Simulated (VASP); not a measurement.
# Li3Al (I4/mmm) in VASP: single point with r2SCAN

Aim: the single point of Li3Al with r2SCAN.

Program: VASP 6.6.1. These are calculated values, not measurements. Logs are shortened: lines on timing, memory, paths and dates and some standing lists are left out, and cuts for length are marked.

**1. The cell of the first run**

The structure is tetragonal, space group I4/mmm (No. 139). The conventional cell has a = 4.083 Å, b = 4.083 Å, c = 8.211 Å, α = 90.00°, β = 90.00°, γ = 90.00°. Li (site symmetry -4m2) has 8 Li at 2.89 to 2.90 Å and 4 Al at 2.90 Å within 3.8 Å. Li (site symmetry 4/mmm) has 4 Al at 2.89 Å and 8 Li at 2.90 Å within 3.8 Å. Within 3.8 Å of Al (site symmetry 4/mmm) lie 12 Li at 2.89 to 2.90 Å.

**2. Single point, r2SCAN**

POSCAR reads:

```
Li3Al
1.0
   -2.0415012230      2.0415012230      4.1053394181
    2.0415012230     -2.0415012230      4.1053394181
    2.0415012230      2.0415012230     -4.1053394181
Li Al
3 1
Direct
    0.7500000000      0.2500000000      0.5000000000
    0.2500000000      0.7500000000      0.5000000000
    0.5000000000      0.5000000000      0.0000000000
    0.0000000000      0.0000000000      0.0000000000
```

INCAR.step1 reads:

```
PREC = Accurate
ENCUT = 520
ISMEAR = 0
SIGMA = 0.1
LREAL = F
LASPH = T
NELM = 60
NBANDS = 14
GGA = PE
ALGO = Normal
EDIFF = 1E-4
LWAVE = T
LCHARG = F
```

INCAR.step2 reads:

```
PREC = Accurate
ENCUT = 520
EDIFF = 1E-6
ISMEAR = 0
SIGMA = 0.1
LREAL = F
LASPH = T
NELM = 60
ALGO = Normal
ISIF = 2
LWAVE = F
LCHARG = F
METAGGA = R2SCAN
LMIXTAU = T
NBANDS = 14
ISTART = 1
```

KPOINTS reads:

```
Automatic mesh
0
Gamma
  12 12 12
```

Potentials or basis: VASP PAW PBE potentials, release 64 (Li_sv, Al).

Run with:

```
$ cat potpaw_PBE.64/Li_sv/POTCAR potpaw_PBE.64/Al/POTCAR > POTCAR
$ cp INCAR.step1 INCAR
$ mpirun -np 1 vasp_std > vasp.out
$ cp INCAR.step2 INCAR
$ mpirun -np 1 vasp_std > vasp.out
```

OUTCAR:

```text
PREC = Accurate
   ENCUT = 520
   EDIFF = 1E-6
   ISMEAR = 0
   LREAL = F
   LASPH = T
   NELM = 60
   ISIF = 2
   METAGGA = R2SCAN
   ISTART = 1

 ion  position               nearest neighbor table
   1  0.750  0.250  0.500-   4 2.90   4 2.90   4 2.90   4 2.90
   2  0.250  0.750  0.500-   4 2.90   4 2.90   4 2.90   4 2.90
   3  0.500  0.500  0.000-   4 2.89   4 2.89   4 2.89   4 2.89
   4  0.000  0.000  0.000-   3 2.89   3 2.89   3 2.89   3 2.89   2 2.90   1 2.90   2 2.90   2 2.90
                             1 2.90   1 2.90   2 2.90   1 2.90

  LATTYP: Found a body centered tetragonal cell.
 ALAT       =     4.0830024460
 C/A-ratio  =     2.0109414444

  Lattice vectors:

 A1 = (  -2.0415012230,   2.0415012230,   4.1053394181)
 A2 = (   2.0415012230,  -2.0415012230,   4.1053394181)
 A3 = (   2.0415012230,   2.0415012230,  -4.1053394181)

Analysis of symmetry for initial positions (statically):
=====================================================================
 Subroutine PRICEL returns:
 Original cell was already a primitive cell.

 Routine SETGRP: Setting up the symmetry group for a
 body centered tetragonal supercell.

 Subroutine GETGRP returns: Found 16 space group operations
 (whereof 16 operations were pure point group operations)
 out of a pool of 16 trial point group operations.

The static configuration has the point symmetry D_4h.

Analysis of symmetry for dynamics (positions and initial velocities):
=====================================================================
 Subroutine PRICEL returns:
 Original cell was already a primitive cell.

 Routine SETGRP: Setting up the symmetry group for a
 body centered tetragonal supercell.

 Subroutine GETGRP returns: Found 16 space group operations
 (whereof 16 operations were pure point group operations)
 out of a pool of 16 trial point group operations.

The dynamic configuration has the point symmetry D_4h.

 Subroutine INISYM returns: Found 16 space group operations
 (whereof 16 operations are pure point group operations),
 and found     1 'primitive' translations

----------------------------------------------------------------------------------------

                                     Primitive cell

  volume of cell :      68.4397

  direct lattice vectors                    reciprocal lattice vectors
    -2.041501223  2.041501223  4.105339418     0.000000000  0.244917806  0.121792609
     2.041501223 -2.041501223  4.105339418     0.244917806  0.000000000  0.121792609
     2.041501223  2.041501223 -4.105339418     0.244917806  0.244917806  0.000000000

  length of vectors
     5.018890936  5.018890936  5.018890936     0.273529105  0.273529105  0.346366083

  position of ions in fractional coordinates (direct lattice)
     0.750000000  0.250000000  0.500000000
     0.250000000  0.750000000  0.500000000
     0.500000000  0.500000000  0.000000000
     0.000000000  0.000000000  0.000000000

  ion indices of the primitive-cell ions
   primitive index   ion index
                 1           1
                 2           2
                 3           3
                 4           4

----------------------------------------------------------------------------------------

 KPOINTS: Automatic mesh

Automatic generation of k-mesh.
 Grid dimensions read from file:
 generate k-points for:   12   12   12

 Generating k-lattice:

  Cartesian coordinates                     Fractional coordinates (reciprocal lattice)
     0.000000000  0.020409817  0.010149384     0.083333333 -0.000000000  0.000000000
     0.020409817  0.000000000  0.010149384    -0.000000000  0.083333333  0.000000000
     0.020409817  0.020409817  0.000000000     0.000000000  0.000000000  0.083333333

  Length of vectors
     0.022794092  0.022794092  0.028863840

  Shift w.r.t. Gamma in fractional coordinates (k-lattice)
     0.000000000  0.000000000  0.000000000

 Subroutine IBZKPT returns following result:
 ===========================================

 Found    163 irreducible k-points:

 Following reciprocal coordinates:
            Coordinates               Weight
  0.000000  0.000000  0.000000      1.000000
  0.083333  0.000000 -0.000000      8.000000
  0.166667  0.000000 -0.000000      8.000000
  0.250000 -0.000000  0.000000      8.000000
  0.333333  0.000000  0.000000      8.000000
  0.416667  0.000000 -0.000000      8.000000
[... 16 lines left out ...]
  0.500000  0.166667  0.000000     16.000000
 -0.416667  0.166667  0.000000     16.000000
 [... further k-points ...]
   k-points           NKPTS =    163   k-points in BZ     NKDIM =    163   number of bands    NBANDS=     14
   number of dos      NEDOS =    301   number of ions     NIONS =      4
   total plane-waves  NPLWV =  64000
   dimension x,y,z NGX =    40 NGY =   40 NGZ =   40
   dimension x,y,z NGXF=    80 NGYF=   80 NGZF=   80
   ions per type =               3   1
   NGX,Y,Z   is equivalent  to a cutoff of  13.25, 13.25, 13.25 a.u.
   NGXF,Y,Z  is equivalent  to a cutoff of  26.50, 26.50, 26.50 a.u.
 SYSTEM =  unknown system
   PREC   = accura    normal or accurate (medium, high low for compatibility)
   ISTART =      1    job   : 0-new  1-cont  2-samecut
   ICHARG =      0    charge: 1-file 2-atom 10-const
   ISPIN  =      1    spin polarized calculation?
   LNONCOLLINEAR =      F non collinear calculations
   LSORBIT =      F    spin-orbit coupling
   LASPH  =      T    aspherical Exc in radial PAW
   ENCUT  =  520.0 eV  38.22 Ry    6.18 a.u.   9.33  9.33  9.33*2*pi/ulx,y,z
   NELM   =     60;   NELMIN=  2; NELMDL=  0     # of ELM steps
   EDIFF  = 0.1E-05   stopping-criterion for ELM
   LREAL  =      F    real-space projection
   EDIFFG = 0.1E-04   stopping-criterion for IOM
   NSW    =      0    number of steps for IOM
   IBRION =     -1    ionic relax: 0-MD 1-quasi-New 2-CG
   NFREE  =      0    steps in history (QN), initial steepest desc. (CG)
   ISIF   =      2    stress and relaxation
   ISYM   =      2    0-nonsym 1-usesym 2-fastsym
   POTIM  = 0.5000    time-step for ionic-motion
   TEBEG  =    0.0;   TEEND  =   0.0 temperature during run
   PSTRESS=    0.0 pullay stress
   NELECT =      12.0000    total number of electrons
   NUPDOWN=      -1.0000    fix difference up-down
   EMIN   =  10.00;   EMAX   =-10.00  energy-range for DOS
   EFERMI =   0.00;   METHOD = LEGACY
   ISMEAR =     0;   SIGMA  =   0.10  broadening in eV -4-tet -1-fermi 0-gaus
   EFERMI_NEDOS =   21; number of points for ismear=-14 and -15
   IALGO  =     38    algorithm
   IMIX   =      4    mixing-type and parameters
     AMIX     =   0.40;   BMIX     =  1.00
     AMIX_MAG =   1.60;   BMIX_MAG =  1.00
  volume/ion in A,a.u.               =      17.11       115.46
  Fermi-wavevector in a.u.,A,eV,Ry     =   0.916289  1.731535 11.423254  0.839585
  Thomas-Fermi vector in A             =   2.041127
   LORBIT       =      0    0 simple, 1 ext, 2 COOP (PROOUT), +10 PAW based schemes
   METAGGA = R2SCAN    functional components
   LHFCALC =     F    Hartree Fock is set to
   AEXX    =    0.0000 exact exchange contribution
   IVDW    =     0    specifies the selected vdW correction
   LEPSILON=     F    determine dielectric tensor
   LRPA    =     F    only Hartree local field effects (RPA)
 non-spin polarized calculation
 Gauss-broadening in eV      SIGMA  =   0.10
  energy-cutoff  :      520.00
  volume of cell :       68.44
 maximum number of plane-waves:      1859
 NGX is ok and might be reduce to    40
   NGX = 19   NGY = 19   NGZ = 19

 number of electron      11.9999994 magnetization

 Free energy of the ion-electron system (eV)
  ---------------------------------------------------
  ext. energy  EPLUGINS =         0.00000000
  ---------------------------------------------------
  free energy    TOTEN  =       -14.19446161 eV

  energy without entropy =      -14.18783810  energy(sigma->0) =      -14.19114985

 E-fermi :   2.3791     XC(G=0):  -8.6741

 val. band max:        2.3586216753   @ k =   0.3333   0.0833   0.0833
 cond. band min:       2.3806554157   @ k =  -0.1667   0.2500   0.0833
 fundamental gap:      0.0220337403
 Fermi energy:         2.3790949462

 k-point     1 :       0.0000    0.0000    0.0000
  band No.  band energies     occupation
      1     -45.2587      2.00000
      2     -45.0172      2.00000
      3     -44.9933      2.00000
      4      -4.1443      2.00000
      5       2.8918      0.00000
      6       4.7223      0.00000
      7       4.7223      0.00000
      8       6.1463      0.00000
      9       6.2080      0.00000
     10       6.2081      0.00000
     11       6.3509      0.00000
     12       6.9884      0.00000
     13       9.4163      0.00000
     14      12.1844      0.00000

 k-point     2 :       0.0833    0.0000   -0.0000
  band No.  band energies     occupation
      1     -45.2586      2.00000
      2     -45.0168      2.00000
      3     -44.9937      2.00000
      4      -4.0845      2.00000
      5       2.8132      0.00000
      6       4.0528      0.00000
      7       4.7042      0.00000
      8       5.5379      0.00000
      9       6.3322      0.00000
     10       6.3786      0.00000
     11       6.9216      0.00000
     12       7.7471      0.00000
     13       9.6049      0.00000
     14      11.0345      0.00000

 k-point     3 :       0.1667    0.0000   -0.0000
  band No.  band energies     occupation
      1     -45.2584      2.00000
      2     -45.0157      2.00000
      3     -44.9949      2.00000
      4      -3.9074      2.00000
      5       2.5064      0.07186
      6       3.0803      0.00000
      7       4.6981      0.00000
      8       4.7594      0.00000
      9       6.8026      0.00000
     10       6.8350      0.00000
     11       7.6437      0.00000
     12       8.7084      0.00000
     13       9.7897      0.00000
     14      10.3331      0.00000

 k-point     4 :       0.2500   -0.0000    0.0000
  band No.  band energies     occupation
      1     -45.2581      2.00000
      2     -45.0139      2.00000
      3     -44.9968      2.00000
      4      -3.6216      2.00000
      5       1.6283      2.00000
      6       2.6796      0.00002
      7       4.1357      0.00000
      8       4.7704      0.00000
      9       7.4560      0.00000
     10       7.4923      0.00000
     11       7.9154      0.00000
     12       8.7614      0.00000
     13       9.7696      0.00000
     14      11.4354      0.00000

 k-point     5 :       0.3333    0.0000    0.0000
  band No.  band energies     occupation
      1     -45.2578      2.00000
      2     -45.0115      2.00000
      3     -44.9994      2.00000
      4      -3.2515      2.00000
      5       0.6666      2.00000
      6       2.5235      0.04115
      7       3.6769      0.00000
      8       4.9449      0.00000
      9       7.5182      0.00000
     10       7.9475      0.00000
     11       8.3328      0.00000
[... 276 lines left out ...]
 k-point    22 :       0.4167    0.1667   -0.0000
  band No.  band energies     occupation
      1     -45.2574      2.00000
      2     -45.0082      2.00000
      3     -45.0028      2.00000
      4      -2.5307      2.00000
      5      -0.0721      2.00000
      6       1.8679      2.00000
      7       3.1018      0.00000
      8       4.6222      0.00000
      9       6.2509      0.00000
     10       9.0225      0.00000
     11       9.4823      0.00000
     12       9.6698      0.00000
     13      11.3248      0.00000
     14      12.3520      0.00000

 k-point    23 :       0.5000    0.1667    0.0000
  band No.  band energies     occupation
      1     -45.2574      2.00000
      2     -45.0056      2.00000
      3     -45.0054      2.00000
      4      -2.4667      2.00000
      5      -0.1698      2.00000
      6       1.9657      2.00000
      7       3.3365      0.00000
      8       4.4119      0.00000
      9       5.9962      0.00000
     10       8.3429      0.00000
     11       9.4942      0.00000
     12      10.0793      0.00000
     13      10.8740      0.00000
     14      12.6917      0.00000

 k-point    24 :      -0.4167    0.1667    0.0000
  band No.  band energies     occupation
      1     -45.2575      2.00000
      2     -45.0082      2.00000
      3     -45.0027      2.00000
      4      -2.7581      2.00000
      5       0.3285      2.00000
      6       2.1624      1.99782
      7       3.6038      0.00000
      8       4.2597      0.00000
      9       5.8786      0.00000
     10       7.3677      0.00000
     11       9.0975      0.00000
     12      10.1949      0.00000
     13      11.5678      0.00000
     14      12.8393      0.00000

 [... further k-points ...]
[... 5 lines left out ...]
  --------------------------------------------------------------------------------------
  -------------------------------------------------------------------------------------
  Total       -0.2774896     -0.2774896     -0.1939524      0.0000000      0.0000000      0.0000000
  in kB       -6.4960443     -6.4960443     -4.5404347      0.0000000      0.0000000      0.0000000
  external PRESSURE =      -5.8441744 kB  Pullay stress =       0.0000000 kB

 VOLUME and BASIS-vectors are now :
 -----------------------------------------------------------------------------
  energy-cutoff  :      520.00
  volume of cell :       68.44
      direct lattice vectors                 reciprocal lattice vectors
    -2.041501223  2.041501223  4.105339418     0.000000000  0.244917806  0.121792609
     2.041501223 -2.041501223  4.105339418     0.244917806  0.000000000  0.121792609
     2.041501223  2.041501223 -4.105339418     0.244917806  0.244917806  0.000000000

 POSITION                                       TOTAL-FORCE (eV/Angst)
 -----------------------------------------------------------------------------------
      0.00000      2.04150      2.05267         0.000000     -0.000000     -0.000000
      2.04150      0.00000      2.05267        -0.000000      0.000000      0.000000
      0.00000      0.00000      4.10534        -0.000000     -0.000000      0.000000
      0.00000      0.00000      0.00000        -0.000000     -0.000000      0.000000
 -----------------------------------------------------------------------------------
    total drift:                               -0.000000     -0.000000      0.000000

  FREE ENERGIE OF THE ION-ELECTRON SYSTEM (eV)
  ---------------------------------------------------
  free  energy   TOTEN  =       -14.1944616053 eV

  energy  without entropy=      -14.1878380975  energy(sigma->0) =      -14.19114985
```

Run time: 14 min. Hardware: 1 thread of Intel Xeon Platinum 8488C (Sapphire Rapids), shared host; peak memory 0.33 GiB.

What came out:

| Item | Value |
| --- | --- |
| Free energy | -14.1945 eV |
| Band gap on the k mesh | zero (band 6 reaches 4.72 eV, above the bottom of band 7 at 0.98 eV) |

Levels at points of the mesh, in eV from the Fermi level:
```csv
k point,band 4,band 5,band 6,band 7,band 8,band 9
"(0.00, 0.00, 0.00)",-6.52,0.51,2.34,2.34,3.77,3.83
"(0.50, 0.00, 0.00)",-5.06,-2.79,0.04,0.91,2.97,4.24
"(0.50, 0.50, 0.00)",-3.72,-1.87,-1.49,-0.77,1.25,3.23
"(0.50, 0.50, 0.50)",-5.61,-3.00,0.72,0.72,3.82,4.40
```

Caveat: the cutoff is under 1.25 times the usual one of these potentials, so pressure, stress and relaxed cells hold a basis-set (Pulay) error; the PAW data sets were made with another functional, which shifts forces and pressure a little.
